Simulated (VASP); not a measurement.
# Ti2Rh (I4/mmm) in VASP: single point with PBEsol

Aim: the single point of Ti2Rh with PBEsol.

Everything below comes from runs of VASP 6.6.1. Logs are shortened: lines on timing, memory, paths and dates and some standing lists are left out, and cuts for length are marked.

## Step 1: The cell of the first run

The structure is tetragonal, space group I4/mmm (No. 139). The conventional cell has a = 3.052 Å, b = 3.052 Å, c = 9.816 Å, α = 90.00°, β = 90.00°, γ = 90.00°. Ti (site symmetry 4mm) has 5 Rh at 2.68 to 3.32 Å and 9 Ti at 2.77 to 3.17 Å within 3.5 Å. Rh (site symmetry 4/mmm) has 10 Ti at 2.68 to 3.32 Å and 4 Rh at 3.05 Å within 3.5 Å.

## Step 2: Single point, PBEsol

File INCAR:

```
PREC = Accurate
ENCUT = 520
EDIFF = 1E-6
ISMEAR = -1
SIGMA = 0.05
LREAL = False
LASPH = True
NELM = 100
ALGO = Normal
ISIF = 2
LWAVE = False
LCHARG = False
GGA = PS
NBANDS = 26
```

File KPOINTS:

```
regular mesh
0
Gamma
  14 14 14
```

File POSCAR:

```
Ti2Rh
1.0
   -1.5259950900      1.5259950900      4.9079679000
    1.5259950900     -1.5259950900      4.9079679000
    1.5259950900      1.5259950900     -4.9079679000
Ti Rh
2 1
Direct
    0.6615789400      0.6615789400      0.0000000000
    0.3384210600      0.3384210600      0.0000000000
    0.0000000000      0.0000000000      0.0000000000
```

Potentials or basis: VASP PAW PBE potentials, release 64 (Ti_sv, Rh_pv).

On the command line:

```sh
cat potpaw_PBE.64/Ti_sv/POTCAR potpaw_PBE.64/Rh_pv/POTCAR > POTCAR
mpirun -np 1 vasp_std > vasp.out
```

OUTCAR:

```text
PREC = Accurate
   ENCUT = 520
   EDIFF = 1E-6
   ISMEAR = -1
   LREAL = False
   LASPH = True
   NELM = 100
   ISIF = 2
   GGA = PS

 ion  position               nearest neighbor table
   1  0.662  0.662  0.000-   3 2.68   3 2.68   3 2.68   3 2.68   2 2.77   2 2.77   2 2.77   2 2.77

   2  0.338  0.338  0.000-   3 2.68   3 2.68   3 2.68   3 2.68   1 2.77   1 2.77   1 2.77   1 2.77

   3  0.000  0.000  0.000-   1 2.68   1 2.68   1 2.68   2 2.68   1 2.68   2 2.68   2 2.68   2 2.68

  LATTYP: Found a body centered tetragonal cell.
 ALAT       =     3.0519901800
 C/A-ratio  =     3.2162409513

  Lattice vectors:

 A1 = (  -1.5259950900,   1.5259950900,   4.9079679000)
 A2 = (   1.5259950900,  -1.5259950900,   4.9079679000)
 A3 = (   1.5259950900,   1.5259950900,  -4.9079679000)

Analysis of symmetry for initial positions (statically):
=====================================================================
 Subroutine PRICEL returns:
 Original cell was already a primitive cell.

 Routine SETGRP: Setting up the symmetry group for a
 body centered tetragonal supercell.

 Subroutine GETGRP returns: Found 16 space group operations
 (whereof 16 operations were pure point group operations)
 out of a pool of 16 trial point group operations.

The static configuration has the point symmetry D_4h.

Analysis of symmetry for dynamics (positions and initial velocities):
=====================================================================
 Subroutine PRICEL returns:
 Original cell was already a primitive cell.

 Routine SETGRP: Setting up the symmetry group for a
 body centered tetragonal supercell.

 Subroutine GETGRP returns: Found 16 space group operations
 (whereof 16 operations were pure point group operations)
 out of a pool of 16 trial point group operations.

The dynamic configuration has the point symmetry D_4h.

 Subroutine INISYM returns: Found 16 space group operations
 (whereof 16 operations are pure point group operations),
 and found     1 'primitive' translations

----------------------------------------------------------------------------------------

                                     Primitive cell

  volume of cell :      45.7160

  direct lattice vectors                    reciprocal lattice vectors
    -1.525995090  1.525995090  4.907967900     0.000000000  0.327655052  0.101875157
     1.525995090 -1.525995090  4.907967900     0.327655052  0.000000000  0.101875157
     1.525995090  1.525995090 -4.907967900     0.327655052  0.327655052  0.000000000

  length of vectors
     5.361480293  5.361480293  5.361480293     0.343127353  0.343127353  0.463374218

  position of ions in fractional coordinates (direct lattice)
     0.661578940  0.661578940  0.000000000
     0.338421060  0.338421060  0.000000000
     0.000000000  0.000000000  0.000000000

  ion indices of the primitive-cell ions
   primitive index   ion index
                 1           1
                 2           2
                 3           3

----------------------------------------------------------------------------------------

 KPOINTS: regular mesh

Automatic generation of k-mesh.
 Grid dimensions read from file:
 generate k-points for:   14   14   14

 Generating k-lattice:

  Cartesian coordinates                     Fractional coordinates (reciprocal lattice)
     0.000000000  0.023403932  0.007276797     0.071428571  0.000000000  0.000000000
     0.023403932  0.000000000  0.007276797     0.000000000  0.071428571  0.000000000
     0.023403932  0.023403932  0.000000000     0.000000000  0.000000000  0.071428571

  Length of vectors
     0.024509097  0.024509097  0.033098158

  Shift w.r.t. Gamma in fractional coordinates (k-lattice)
     0.000000000  0.000000000  0.000000000

 Subroutine IBZKPT returns following result:
 ===========================================

 Found    244 irreducible k-points:

 Following reciprocal coordinates:
            Coordinates               Weight
  0.000000  0.000000  0.000000      1.000000
  0.071429  0.000000 -0.000000      8.000000
  0.142857 -0.000000  0.000000      8.000000
  0.214286  0.000000 -0.000000      8.000000
  0.285714  0.000000  0.000000      8.000000
  0.357143  0.000000 -0.000000      8.000000
[... 16 lines left out ...]
  0.214286  0.142857  0.000000     16.000000
  0.285714  0.142857  0.000000     16.000000
 [... further k-points ...]
   k-points           NKPTS =    244   k-points in BZ     NKDIM =    244   number of bands    NBANDS=     26
   number of dos      NEDOS =    301   number of ions     NIONS =      3
   total plane-waves  NPLWV =  64000
   dimension x,y,z NGX =    40 NGY =   40 NGZ =   40
   dimension x,y,z NGXF=    80 NGYF=   80 NGZF=   80
   ions per type =               2   1
   NGX,Y,Z   is equivalent  to a cutoff of  12.40, 12.40, 12.40 a.u.
   NGXF,Y,Z  is equivalent  to a cutoff of  24.81, 24.81, 24.81 a.u.
 SYSTEM =  unknown system
   PREC   = accura    normal or accurate (medium, high low for compatibility)
   ISTART =      0    job   : 0-new  1-cont  2-samecut
   ICHARG =      2    charge: 1-file 2-atom 10-const
   ISPIN  =      1    spin polarized calculation?
   LNONCOLLINEAR =      F non collinear calculations
   LSORBIT =      F    spin-orbit coupling
   LASPH  =      T    aspherical Exc in radial PAW
   ENCUT  =  520.0 eV  38.22 Ry    6.18 a.u.   9.97  9.97  9.97*2*pi/ulx,y,z
   NELM   =    100;   NELMIN=  2; NELMDL= -5     # of ELM steps
   EDIFF  = 0.1E-05   stopping-criterion for ELM
   LREAL  =      F    real-space projection
   EDIFFG = 0.1E-04   stopping-criterion for IOM
   NSW    =      0    number of steps for IOM
   IBRION =     -1    ionic relax: 0-MD 1-quasi-New 2-CG
   NFREE  =      0    steps in history (QN), initial steepest desc. (CG)
   ISIF   =      2    stress and relaxation
   ISYM   =      2    0-nonsym 1-usesym 2-fastsym
   POTIM  = 0.5000    time-step for ionic-motion
   TEBEG  =    0.0;   TEEND  =   0.0 temperature during run
   PSTRESS=    0.0 pullay stress
   NELECT =      39.0000    total number of electrons
   NUPDOWN=      -1.0000    fix difference up-down
   EMIN   =  10.00;   EMAX   =-10.00  energy-range for DOS
   EFERMI =   0.00;   METHOD = LEGACY
   ISMEAR =    -1;   SIGMA  =   0.05  broadening in eV -4-tet -1-fermi 0-gaus
   EFERMI_NEDOS =   21; number of points for ismear=-14 and -15
   IALGO  =     38    algorithm
   IMIX   =      4    mixing-type and parameters
     AMIX     =   0.40;   BMIX     =  1.00
     AMIX_MAG =   1.60;   BMIX_MAG =  1.00
  volume/ion in A,a.u.               =      15.24       102.84
  Fermi-wavevector in a.u.,A,eV,Ry     =   1.552650  2.934084 32.799885  2.410724
  Thomas-Fermi vector in A             =   2.656995
   LORBIT       =      0    0 simple, 1 ext, 2 COOP (PROOUT), +10 PAW based schemes
   GGA     = PS    functional components
   LHFCALC =     F    Hartree Fock is set to
   AEXX    =    0.0000 exact exchange contribution
   IVDW    =     0    specifies the selected vdW correction
   LEPSILON=     F    determine dielectric tensor
   LRPA    =     F    only Hartree local field effects (RPA)
 non-spin polarized calculation
  energy-cutoff  :      520.00
  volume of cell :       45.72
 maximum number of plane-waves:      1254
   NGX = 19   NGY = 19   NGZ = 19

 number of electron      39.0000001 magnetization

 Free energy of the ion-electron system (eV)
  ---------------------------------------------------
  ext. energy  EPLUGINS =         0.00000000
  ---------------------------------------------------
  free energy    TOTEN  =       -26.70704408 eV

  energy without entropy =      -26.69521817  energy(sigma->0) =      -26.70113113

 E-fermi :   9.8822     XC(G=0): -12.7103

 val. band max:        9.8751038420   @ k =  -0.2857   0.0714   0.0000
 cond. band min:       9.8865218216   @ k =  -0.1429   0.2857   0.1429
 fundamental gap:      0.0114179796
 Fermi energy:         9.8821981776

 k-point     1 :       0.0000    0.0000    0.0000
  band No.  band energies     occupation
      1     -46.6767      2.00000
      2     -46.5284      2.00000
      3     -36.8594      2.00000
      4     -36.7310      2.00000
      5     -36.7310      2.00000
      6     -23.1921      2.00000
[... 18 lines left out ...]
     25      11.9727      0.00000
     26      12.1885      0.00000

 k-point     2 :       0.0714    0.0000   -0.0000
  band No.  band energies     occupation
      1     -46.6737      2.00000
      2     -46.5290      2.00000
      3     -36.8591      2.00000
      4     -36.7362      2.00000
      5     -36.7305      2.00000
      6     -23.1892      2.00000
[... 18 lines left out ...]
     25      11.8992      0.00000
     26      12.5446      0.00000

 k-point     3 :       0.1429   -0.0000    0.0000
  band No.  band energies     occupation
      1     -46.6652      2.00000
      2     -46.5309      2.00000
      3     -36.8585      2.00000
      4     -36.7508      2.00000
      5     -36.7291      2.00000
      6     -23.1827      2.00000
[... 18 lines left out ...]
     25      11.7322      0.00000
     26      12.8960      0.00000

 k-point     4 :       0.2143    0.0000   -0.0000
  band No.  band energies     occupation
      1     -46.6520      2.00000
      2     -46.5347      2.00000
      3     -36.8576      2.00000
      4     -36.7717      2.00000
      5     -36.7270      2.00000
      6     -23.1788      2.00000
[... 18 lines left out ...]
     25      11.7833      0.00000
     26      13.1478      0.00000
[... 496 lines left out ...]
      1     -46.6538      2.00000
      2     -46.5335      2.00000
      3     -36.8572      2.00000
      4     -36.7494      2.00000
      5     -36.7485      2.00000
      6     -23.1697      2.00000
[... 18 lines left out ...]
     25      12.1278      0.00000
     26      12.4695      0.00000

 k-point    23 :       0.2143    0.1429    0.0000
  band No.  band energies     occupation
      1     -46.6409      2.00000
      2     -46.5368      2.00000
      3     -36.8560      2.00000
      4     -36.7700      2.00000
      5     -36.7470      2.00000
      6     -23.1653      2.00000
[... 18 lines left out ...]
     25      11.9314      0.00000
     26      12.6008      0.00000

 k-point    24 :       0.2857    0.1429    0.0000
  band No.  band energies     occupation
      1     -46.6249      2.00000
      2     -46.5423      2.00000
      3     -36.8546      2.00000
      4     -36.7933      2.00000
      5     -36.7448      2.00000
      6     -23.1711      2.00000
[... 18 lines left out ...]
     25      11.7687      0.00000
     26      12.6624      0.00000

 [... further k-points ...]

------------------------ aborting loop because EDIFF is reached ----------------------------------------

  FORCE on cell =-STRESS in cart. coord.  units (eV):
  Direction    XX          YY          ZZ          XY          YZ          ZX
  --------------------------------------------------------------------------------------
  -------------------------------------------------------------------------------------
  Total       -1.1834949     -1.1834949     -1.3772989      0.0000000      0.0000000      0.0000000
  in kB      -41.4771576    -41.4771576    -48.2692786      0.0000000      0.0000000      0.0000000
  external PRESSURE =     -43.7411980 kB  Pullay stress =       0.0000000 kB

 VOLUME and BASIS-vectors are now :
 -----------------------------------------------------------------------------
  energy-cutoff  :      520.00
  volume of cell :       45.72
      direct lattice vectors                 reciprocal lattice vectors
    -1.525995090  1.525995090  4.907967900     0.000000000  0.327655052  0.101875157
     1.525995090 -1.525995090  4.907967900     0.327655052  0.000000000  0.101875157
     1.525995090  1.525995090 -4.907967900     0.327655052  0.327655052  0.000000000

 POSITION                                       TOTAL-FORCE (eV/Angst)
 -----------------------------------------------------------------------------------
      0.00000      0.00000      6.49402        -0.000000     -0.000000     -0.002900
      0.00000      0.00000      3.32192        -0.000000     -0.000000      0.002900
      0.00000      0.00000      0.00000         0.000000      0.000000     -0.000000
 -----------------------------------------------------------------------------------
    total drift:                               -0.000000      0.000000     -0.000000

  FREE ENERGIE OF THE ION-ELECTRON SYSTEM (eV)
  ---------------------------------------------------
  free  energy   TOTEN  =       -26.7070440847 eV

  energy  without entropy=      -26.6952181700  energy(sigma->0) =      -26.70113113
```

Wall time 13 min (1 thread of Intel Xeon 8259CL, shared host); peak memory 0.44 GiB.

What came out:

* Free energy: -26.7070 eV
* Pressure: -4.4 GPa
* Band gap on the k mesh: zero (an odd number of electrons rules out a gap without spin polarisation)

Forces on the atoms (eV/Å):
```
Ti   0.000  0.000 -0.003
Ti   0.000  0.000  0.003
Rh   0.000  0.000  0.000
```

Caveat: the cell stands under tension; the PAW data sets were made with another functional, which shifts forces and pressure a little.
